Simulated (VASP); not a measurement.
# NaCr3O8 (a cell with a defect) in VASP: relaxation of the atoms with PBEsol+U

Aim: the relaxation of the atoms of NaCr3O8 (a cell with a defect) with PBEsol+U.

Program: VASP 6.6.1. These are calculated values, not measurements. Logs are shortened: lines on timing, memory, paths and dates and some standing lists are left out, and cuts for length are marked.

## 1. The cell of the first run

The cell holds a defect, 48 atoms: a = 8.790 Å, b = 10.966 Å, c = 10.120 Å, α = 49.07°, β = 70.32°, γ = 60.44°.

## 2. Relaxation of the atoms, PBEsol+U, collinear spin

The input, INCAR:

```
PREC = Accurate ; ENCUT = 520
EDIFF = 1E-6 ; ISMEAR = -1
SIGMA = 0.01 ; LREAL = Auto
LASPH = True ; NELM = 150
ALGO = Normal ; ISIF = 2
LWAVE = False ; LCHARG = False
ISPIN = 2 ; MAGMOM = 0 0 0 0 1 1 1 1 1 1 1 1 0 1 1 1 0 0 0 0 0 0 0 0 0 0 0 0 0 0 0 0 0 0 0 0 0 0 0 0 0 0 0 0 0 0 0 0
LORBIT = 11 ; NUPDOWN = 11.0
LMAXMIX = 4 ; LDAU = True
LDAUTYPE = 2 ; LDAUL = -1 2 -1
LDAUU = 0 5 0 ; LDAUJ = 0 0 0
LDAUPRINT = 1 ; GGA = PS
IBRION = 2 ; NSW = 90
EDIFFG = -0.015 ; NELECT = 363.0
NCORE = 4
```

The input, KPOINTS:

```
regular mesh
0
Gamma
  1 1 1
```

The input, POSCAR:

```
NaCr3O8
1.0
    0.0013000400      5.4628351100      6.8865185900
    8.5207414100      0.0000000000      6.9028034500
    8.5194413700      5.4628351100      0.0162848700
Na Cr O
4 12 32
Direct
    0.2496810000      0.2492790000      0.2508640000
    0.2501200000      0.2492910000      0.7501440000
    0.7499500000      0.7494250000      0.2501510000
    0.7493550000      0.7495530000      0.7508650000
   -0.0001730000     -0.0005070000      0.0004200000
   -0.0003580000     -0.0008850000      0.5005260000
    0.4996680000      0.4993190000      0.0006220000
    0.4998400000      0.4997480000      0.5003840000
    0.2078710000      0.5667990000      0.2924630000
    0.2081510000      0.5665310000      0.7924560000
    0.7078670000      0.0665420000      0.2923370000
    0.7076040000      0.0668000000      0.7924590000
    0.2917360000      0.9323770000      0.2083180000
    0.2915420000      0.9321370000      0.7083780000
    0.7915450000      0.4321690000      0.2085590000
    0.7916130000      0.4322120000      0.7087220000
    0.3602080000      0.5857850000      0.1400070000
    0.3606820000      0.5859120000      0.6401110000
    0.8603870000      0.0856760000      0.1400110000
    0.8599710000      0.0853060000      0.6401120000
    0.1485840000      0.9142170000      0.3514600000
    0.1390940000      0.9134420000      0.8606750000
    0.6390250000      0.4134590000      0.3608160000
    0.6391860000      0.4129290000      0.8611730000
    0.3510650000      0.0679270000      0.1484400000
    0.3557170000      0.0763600000      0.6442770000
    0.8557880000      0.5761990000      0.1448170000
    0.8551910000      0.5766290000      0.6450380000
    0.1442690000      0.4221740000      0.3567250000
    0.1447530000      0.4221350000      0.8558290000
    0.6437630000      0.9226690000      0.3554570000
    0.6433120000      0.9225570000      0.8568150000
    0.2168500000      0.9891290000      0.0464340000
    0.2116210000      0.9928000000      0.5362630000
    0.7116270000      0.4931740000      0.0362390000
    0.7119280000      0.4929790000      0.5364170000
    0.0355090000      0.7579970000      0.2122980000
    0.0357510000      0.7576830000      0.7125550000
    0.5358100000      0.2579370000      0.2127480000
    0.5356180000      0.2582630000      0.7122490000
    0.2876260000      0.5065370000      0.4644080000
    0.2876530000      0.5055970000      0.9649730000
    0.7878200000      0.0050130000      0.4649350000
    0.7877760000      0.0062040000      0.9643830000
    0.4538950000      0.7525880000      0.2835730000
    0.4635510000      0.7407430000      0.7885390000
    0.9634750000      0.2406860000      0.2886490000
    0.9639500000      0.2410210000      0.7886450000
```

Potentials or basis: VASP PAW PBE potentials, release 64 (Na_pv, Cr_pv, O).

On the command line:

```console
> cat potpaw_PBE.64/Na_pv/POTCAR potpaw_PBE.64/Cr_pv/POTCAR potpaw_PBE.64/O/POTCAR > POTCAR
> mpirun -np 4 vasp_gam > vasp.out
```

OUTCAR:

```text
PREC = Accurate
   ENCUT = 520
   EDIFF = 1E-6
   ISMEAR = -1
   LREAL = Auto
   LASPH = True
   NELM = 150
   ISIF = 2
   ISPIN = 2
   LORBIT = 11
   NUPDOWN = 11.0
   GGA = PS
   IBRION = 2
   NSW = 90
   EDIFFG = -0.015
   NELECT = 363.0

 ion  position               nearest neighbor table
   1  0.250  0.249  0.251-
   2  0.250  0.249  0.750-
   3  0.750  0.749  0.250-
   4  0.749  0.750  0.751-
   5  1.000  0.999  0.000-  19 1.96  22 1.96  44 1.97  48 1.98  37 1.98  33 2.05
   6  1.000  0.999  0.501-  20 1.96  38 1.98  34 1.98  47 1.98  43 1.98  21 2.04
   7  0.500  0.499  0.001-  17 1.96  24 1.96  39 1.98  46 1.98  42 1.98  35 1.98
   8  0.500  0.500  0.500-  23 1.96  18 1.96  36 1.97  40 1.98  41 1.98  45 2.05
   9  0.208  0.567  0.292-  29 1.59  17 1.64  41 1.68  37 1.68
  10  0.208  0.567  0.792-  30 1.59  18 1.64  38 1.68  42 1.68
  11  0.708  0.067  0.292-  31 1.59  19 1.64  39 1.68  43 1.68
  12  0.708  0.067  0.792-  32 1.59  20 1.64  44 1.68  40 1.68
  13  0.292  0.932  0.208-  25 1.49  21 1.54  45 1.58  33 1.58
  14  0.292  0.932  0.708-  26 1.59  22 1.64  46 1.68  34 1.68
  15  0.792  0.432  0.209-  27 1.59  23 1.64  47 1.68  35 1.68
  16  0.792  0.432  0.709-  28 1.59  24 1.64  48 1.68  36 1.68
  17  0.360  0.586  0.140-   9 1.64   7 1.96
[... 17 lines left out ...]
  35  0.712  0.493  0.036-  15 1.68   7 1.98
  36  0.712  0.493  0.536-  16 1.68   8 1.97
  37  0.036  0.758  0.212-   9 1.68   5 1.98
  38  0.036  0.758  0.713-  10 1.68   6 1.98
[... 8 lines left out ...]
  47  0.963  0.241  0.289-  15 1.68   6 1.98
  48  0.964  0.241  0.789-  16 1.68   5 1.98

  LATTYP: Found a base centered monoclinic cell.
 ALAT       =    13.7730374154
 B/A-ratio  =     0.7932651230
 C/A-ratio  =     0.7945551898
 COS(beta)  =    -0.6276478484

  Lattice vectors:

 A1 = (   0.0013000400,   5.4628351100,   6.8865185900)
 A2 = (   0.0013000400,  -5.4628351100,   6.8865185800)
 A3 = (   8.5181413300,   0.0000000000,  -6.8702337200)

Analysis of symmetry for initial positions (statically):
=====================================================================
 Subroutine PRICEL returns:
 Original cell was already a primitive cell.

 Routine SETGRP: Setting up the symmetry group for a
 base centered monoclinic supercell.

 Subroutine GETGRP returns: Found  1 space group operations
 (whereof  1 operations were pure point group operations)
 out of a pool of  4 trial point group operations.

The static configuration has the point symmetry C_1 .

Analysis of symmetry for dynamics (positions and initial velocities):
=====================================================================
 Subroutine PRICEL returns:
 Original cell was already a primitive cell.

 Routine SETGRP: Setting up the symmetry group for a
 base centered monoclinic supercell.

 Subroutine GETGRP returns: Found  1 space group operations
 (whereof  1 operations were pure point group operations)
 out of a pool of  4 trial point group operations.

The dynamic configuration has the point symmetry C_1 .

Analysis of structural, dynamic, and magnetic symmetry:
=====================================================================
 Subroutine PRICEL returns:
 Original cell was already a primitive cell.

 Routine SETGRP: Setting up the symmetry group for a
 base centered monoclinic supercell.

 Subroutine GETGRP returns: Found  1 space group operations
 (whereof  1 operations were pure point group operations)
 out of a pool of  4 trial point group operations.

The overall configuration has the point symmetry C_1 .

 Subroutine INISYM returns: Found  1 space group operations
 (whereof  1 operations are pure point group operations),
 and found     1 'primitive' translations

----------------------------------------------------------------------------------------

                                     Primitive cell

  volume of cell :     641.0011

  direct lattice vectors                    reciprocal lattice vectors
[... 182 lines left out ...]
   U (eV)           for each species LDAUU =   0.0  5.0  0.0
   J (eV)           for each species LDAUJ =   0.0  0.0  0.0
   GGA     = PS    functional components
   LHFCALC =     F    Hartree Fock is set to
   AEXX    =    0.0000 exact exchange contribution
   IVDW    =     0    specifies the selected vdW correction
   LEPSILON=     F    determine dielectric tensor
   LRPA    =     F    only Hartree local field effects (RPA)
 conjugate gradient relaxation of ions
 spin polarized calculation
  energy-cutoff  :      520.00
  volume of cell :      641.00
 maximum number of plane-waves:      8651
 NGX is ok and might be reduce to    64
   NGX = 33   NGY = 41   NGZ = 37

--------------------------------------- Ionic step        1  -------------------------------------------

 number of electron     363.0000021 magnetization      11.0000002

 Free energy of the ion-electron system (eV)
  ---------------------------------------------------
  ext. energy  EPLUGINS =         0.00000000
  ---------------------------------------------------
  free energy    TOTEN  =      -323.54252222 eV

  energy without entropy =     -323.54219325  energy(sigma->0) =     -323.54235774

------------------------ aborting loop because EDIFF is reached ----------------------------------------

  FORCE on cell =-STRESS in cart. coord.  units (eV):
  Direction    XX          YY          ZZ          XY          YZ          ZX
  --------------------------------------------------------------------------------------
  -------------------------------------------------------------------------------------
  Total        6.6412605      6.6448388      8.9228508     -0.0046153     -0.0220706     -0.0603574
  in kB       16.5997796     16.6087236     22.3025973     -0.0115360     -0.0551652     -0.1508629
  external PRESSURE =      18.5037002 kB  Pullay stress =       0.0000000 kB
[... 151 lines left out ...]
--------------------------------------- Ionic step        3  -------------------------------------------

 number of electron     363.0000024 magnetization      11.0000002

------------------------ aborting loop EDIFF was not reached (unconverged)  ----------------------------

  FORCE on cell =-STRESS in cart. coord.  units (eV):
  Direction    XX          YY          ZZ          XY          YZ          ZX
  --------------------------------------------------------------------------------------
  -------------------------------------------------------------------------------------
  Total       -8.7391248     -7.4722080    -12.1221752      0.0036059      0.0112642     -1.1614278
  in kB      -21.8433754    -18.6767267    -30.2992839      0.0090130      0.0281548     -2.9029799
  external PRESSURE =     -23.6064620 kB  Pullay stress =       0.0000000 kB
[... 63 lines left out ...]
  FREE ENERGIE OF THE ION-ELECTRON SYSTEM (eV)
  ---------------------------------------------------
  free  energy   TOTEN  =      -323.8018442614 eV

  energy  without entropy=     -323.7930427031  energy(sigma->0) =     -323.79744348

[... ionic steps 4 to 28 ...]

--------------------------------------- Ionic step       29  -------------------------------------------

 number of electron     363.0000027 magnetization      11.0000002

------------------------ aborting loop because EDIFF is reached ----------------------------------------
[... 555 lines left out ...]
--------------------------------------- Ionic step       31  -------------------------------------------

 number of electron     363.0000027 magnetization      11.0000002

 Free energy of the ion-electron system (eV)
  ---------------------------------------------------
  ext. energy  EPLUGINS =         0.00000000
  ---------------------------------------------------
  free energy    TOTEN  =      -324.74054901 eV

  energy without entropy =     -324.74037516  energy(sigma->0) =     -324.74046208

 E-fermi :   0.4216     XC(G=0):  -9.5980

 val. band max:        0.3535539375   @ k =   0.0000   0.0000   0.0000
 cond. band min:       0.4999668294   @ k =   0.0000   0.0000   0.0000
 fundamental gap:      0.1464128919
 Fermi energy:         0.4312438656

 spin component 1

 k-point     1 :       0.0000    0.0000    0.0000
  band No.  band energies     occupation
      1     -43.6567      1.00000
      2     -43.6565      1.00000
      3     -43.6563      1.00000
      4     -43.6561      1.00000
      5     -43.6560      1.00000
      6     -43.6558      1.00000
[... 185 lines left out ...]
    192       2.8191      0.00000
    193       2.8347      0.00000
 Fermi energy:         0.4215866778

 spin component 2

 k-point     1 :       0.0000    0.0000    0.0000
  band No.  band energies     occupation
      1     -43.5035      1.00000
      2     -43.5032      1.00000
      3     -43.5026      1.00000
      4     -43.5025      1.00000
      5     -43.5025      1.00000
      6     -43.5024      1.00000
[... 185 lines left out ...]
    192       3.7198      0.00000
    193       3.7406      0.00000
 [bands above 193 left out]

------------------------ aborting loop because EDIFF is reached ----------------------------------------

  FORCE on cell =-STRESS in cart. coord.  units (eV):
  Direction    XX          YY          ZZ          XY          YZ          ZX
  --------------------------------------------------------------------------------------
  -------------------------------------------------------------------------------------
  Total       -6.2864239     -5.0169842     -5.5315694      0.0442100      0.0266922      0.8037713
  in kB      -15.7128683    -12.5399135    -13.8261154      0.1105024      0.0667170      2.0090202
  external PRESSURE =     -14.0262990 kB  Pullay stress =       0.0000000 kB
[... 63 lines left out ...]
  FREE ENERGIE OF THE ION-ELECTRON SYSTEM (eV)
  ---------------------------------------------------
  free  energy   TOTEN  =      -324.7405490056 eV

  energy  without entropy=     -324.7403751628  energy(sigma->0) =     -324.74046208

 reached required accuracy - stopping structural energy minimisation

 total charge

# of ion       s       p       d       tot
------------------------------------------
    1        0.036   5.981   0.000   6.017
    2        0.036   5.981   0.000   6.017
    3        0.036   5.981   0.000   6.017
    4        0.036   5.981   0.000   6.017
    5        0.297   6.355   3.909  10.560
    6        0.297   6.355   3.909  10.560
[... 40 lines left out ...]
   47        1.575   3.420   0.000   4.996
   48        1.575   3.420   0.000   4.995
--------------------------------------------------
tot         56.438 211.861  51.610 319.910

 magnetization (x)

# of ion       s       p       d       tot
------------------------------------------
    1        0.001  -0.000   0.000   0.001
    2        0.001  -0.000   0.000   0.001
    3        0.001  -0.000   0.000   0.001
    4        0.001  -0.000   0.000   0.001
    5        0.018   0.027   2.818   2.863
    6        0.018   0.027   2.818   2.863
[... 40 lines left out ...]
   47       -0.002  -0.064   0.000  -0.066
   48       -0.002  -0.064   0.000  -0.066
--------------------------------------------------
tot          0.031  -1.737  12.609  10.903
```

It took 73 min on 4 MPI ranks of Intel Xeon Platinum 8375C at 2.90GHz (Ice Lake), shared host; peak memory 0.46 GiB.

Results:

```yaml
Free_energy: -324.7405 eV
Energy_gained_by_relaxing: 25.0 meV/atom
Ionic_steps: 31
Largest_force_after_relaxing: 0.013 eV/Å
Net_moment: 11.00 μB per cell
Site_moments: Na +0.00; Cr +2.86, +0.17 (each value once); O -0.08, -0.03, -0.07 (each value once) μB
Valence_electrons_inside_the_program's_atomic_spheres: Na 6.02; Cr 10.56, 11.79, 11.78 (each value once); O 4.99, 4.93, 5.00 (each value once)
```

Forces in eV/Å, atoms in the order of the input:
```
Na   0.000 -0.001  0.001
Na   0.000  0.000  0.000
Na   0.000  0.001  0.000
Na   0.000  0.000  0.000
Cr  -0.003  0.009  0.004
Cr  -0.009  0.001 -0.009
Cr  -0.003 -0.001 -0.001
Cr  -0.004 -0.010  0.006
Cr   0.000  0.000 -0.010
Cr   0.006  0.002  0.004
Cr   0.001 -0.004 -0.006
Cr  -0.004 -0.001  0.001
Cr   0.005 -0.002  0.001
Cr  -0.004  0.011  0.004
Cr  -0.003 -0.012 -0.001
Cr  -0.005  0.002  0.000
O    0.002  0.000 -0.002
O    0.003  0.001 -0.004
O    0.001 -0.001 -0.001
O    0.007  0.000 -0.003
O   -0.006  0.000  0.009
O    0.005 -0.001 -0.002
O    0.004  0.002  0.000
O    0.002 -0.001  0.001
O   -0.006  0.001 -0.004
O   -0.004 -0.001  0.003
O   -0.004  0.001  0.006
O   -0.004  0.001  0.008
O    0.006 -0.002  0.002
O    0.003  0.000 -0.009
O    0.007  0.001  0.000
O    0.002  0.000 -0.006
O    0.005 -0.001 -0.005
O   -0.001 -0.003  0.001
O    0.003  0.005  0.001
O    0.001 -0.001  0.000
O    0.000 -0.002  0.003
O    0.000 -0.005  0.003
O   -0.004  0.001  0.001
O   -0.001  0.000  0.001
O   -0.002  0.004  0.002
O   -0.003 -0.002  0.001
O    0.002  0.004  0.006
O   -0.001  0.002  0.001
O    0.002  0.003 -0.007
O    0.004 -0.003  0.000
O   -0.002  0.004  0.002
O    0.001 -0.001 -0.001
```

Step by step:
```csv
step,energy change (eV),largest force (eV/Å),pressure (GPa)
1,0.0000,7.0917,1.85
2,1.1245,4.3755,-2.73
3,-0.2593,4.7071,-2.36
4,-1.0177,3.2289,-1.48
5,-1.1069,2.0984,-0.55
6,-1.1243,2.5130,-0.88
7,-0.7962,7.2781,-1.31
8,-1.1871,0.2373,-1.09
9,-1.1912,0.3258,-1.16
10,-1.1913,0.2496,-1.14
11,-1.1944,0.1192,-1.24
12,-1.1944,0.1210,-1.25
13,-1.1961,0.0820,-1.31
14,-1.1961,0.0844,-1.31
15,-1.1966,0.1192,-1.38
16,-1.1967,0.0659,-1.34
17,-1.1971,0.0268,-1.37
18,-1.1971,0.0264,-1.37
19,-1.1972,0.0263,-1.39
20,-1.1972,0.0415,-1.39
21,-1.1973,0.0429,-1.39
22,-1.1974,0.0467,-1.39
23,-1.1976,0.0555,-1.40
24,-1.1977,0.0152,-1.39
25,-1.1978,0.0202,-1.40
26,-1.1978,0.0189,-1.40
27,-1.1979,0.0215,-1.40
28,-1.1979,0.0178,-1.41
29,-1.1980,0.0260,-1.40
30,-1.1980,0.0174,-1.40
31,-1.1980,0.0128,-1.40
```

Final structure:
```cif
data_structure
_symmetry_space_group_name_H-M 'P 1'
_symmetry_Int_Tables_number 1
_cell_length_a 8.7901
_cell_length_b 10.9659
_cell_length_c 10.1205
_cell_angle_alpha 49.072
_cell_angle_beta 70.315
_cell_angle_gamma 60.444
_cell_volume 641.00
loop_
_atom_site_label
_atom_site_type_symbol
_atom_site_fract_x
_atom_site_fract_y
_atom_site_fract_z
_atom_site_occupancy
Na1 Na 0.24962 0.24937 0.25076 1
Na2 Na 0.25009 0.24919 0.75023 1
Na3 Na 0.74994 0.74935 0.25023 1
Na4 Na 0.74946 0.74953 0.75085 1
Cr1 Cr 0.99973 0.99956 0.00036 1
Cr2 Cr 0.99960 0.99920 0.50054 1
Cr3 Cr 0.49970 0.49938 0.00056 1
Cr4 Cr 0.49988 0.49960 0.50048 1
Cr5 Cr 0.20732 0.56691 0.29297 1
Cr6 Cr 0.20749 0.56665 0.79294 1
Cr7 Cr 0.70720 0.06669 0.29288 1
Cr8 Cr 0.70701 0.06687 0.79301 1
Cr9 Cr 0.29219 0.93216 0.20793 1
Cr10 Cr 0.29216 0.93206 0.70783 1
Cr11 Cr 0.79228 0.43199 0.20805 1
Cr12 Cr 0.79223 0.43215 0.70813 1
O1 O 0.36016 0.58646 0.13999 1
O2 O 0.36042 0.58666 0.63995 1
O3 O 0.86020 0.08642 0.14001 1
O4 O 0.85986 0.08613 0.64006 1
O5 O 0.13929 0.91222 0.36097 1
O6 O 0.13933 0.91258 0.86077 1
O7 O 0.63937 0.41258 0.36091 1
O8 O 0.63936 0.41222 0.86113 1
O9 O 0.35632 0.07676 0.14318 1
O10 O 0.35694 0.07629 0.64295 1
O11 O 0.85721 0.57605 0.14336 1
O12 O 0.85651 0.57654 0.64364 1
O13 O 0.14286 0.42241 0.35802 1
O14 O 0.14327 0.42229 0.85729 1
O15 O 0.64248 0.92267 0.35711 1
O16 O 0.64207 0.92267 0.85808 1
O17 O 0.21204 0.99368 0.03476 1
O18 O 0.21161 0.99373 0.53481 1
O19 O 0.71169 0.49394 0.03486 1
O20 O 0.71201 0.49388 0.53488 1
O21 O 0.03402 0.75862 0.21247 1
O22 O 0.03409 0.75827 0.71276 1
O23 O 0.53407 0.25853 0.21274 1
O24 O 0.53399 0.25877 0.71251 1
O25 O 0.28765 0.50551 0.46596 1
O26 O 0.28769 0.50481 0.96628 1
O27 O 0.78760 0.00452 0.46628 1
O28 O 0.78759 0.00530 0.96595 1
O29 O 0.46568 0.74057 0.28824 1
O30 O 0.46532 0.74022 0.78828 1
O31 O 0.96523 0.24008 0.28842 1
O32 O 0.96558 0.24046 0.78837 1
```

Eigenvalues of the final occupation matrices:
```
     site  spin  trace               eigenvalues
 site 5 d     1   3.38  0.30 0.31 0.88 0.94 0.95
 site 5 d     2   0.56  0.05 0.05 0.05 0.21 0.21
 site 6 d     1   3.38  0.30 0.31 0.88 0.94 0.95
 site 6 d     2   0.56  0.05 0.05 0.05 0.21 0.21
 site 7 d     1   3.38  0.30 0.31 0.88 0.94 0.95
 site 7 d     2   0.56  0.05 0.05 0.05 0.21 0.21
 site 8 d     1   3.38  0.30 0.31 0.88 0.94 0.95
 site 8 d     2   0.56  0.05 0.05 0.05 0.21 0.21
 site 9 d     1   2.36  0.38 0.38 0.51 0.52 0.58
 site 9 d     2   2.20  0.33 0.33 0.48 0.50 0.56
site 10 d     1   2.36  0.38 0.38 0.51 0.52 0.58
site 10 d     2   2.20  0.33 0.33 0.48 0.50 0.56
```

Caveat: the k points lie up to 0.82 Å⁻¹ apart, too coarse for converged energies, forces and pressures; the cell carries a net charge on a neutralising background, which shifts energy and pressure; the cell is charged against a uniform background, so pressure and absolute levels hang on convention; the PAW data sets were made with another functional, which shifts forces and pressure a little; the total moment is fixed, so each spin has its own Fermi level and the state may be an excited one.
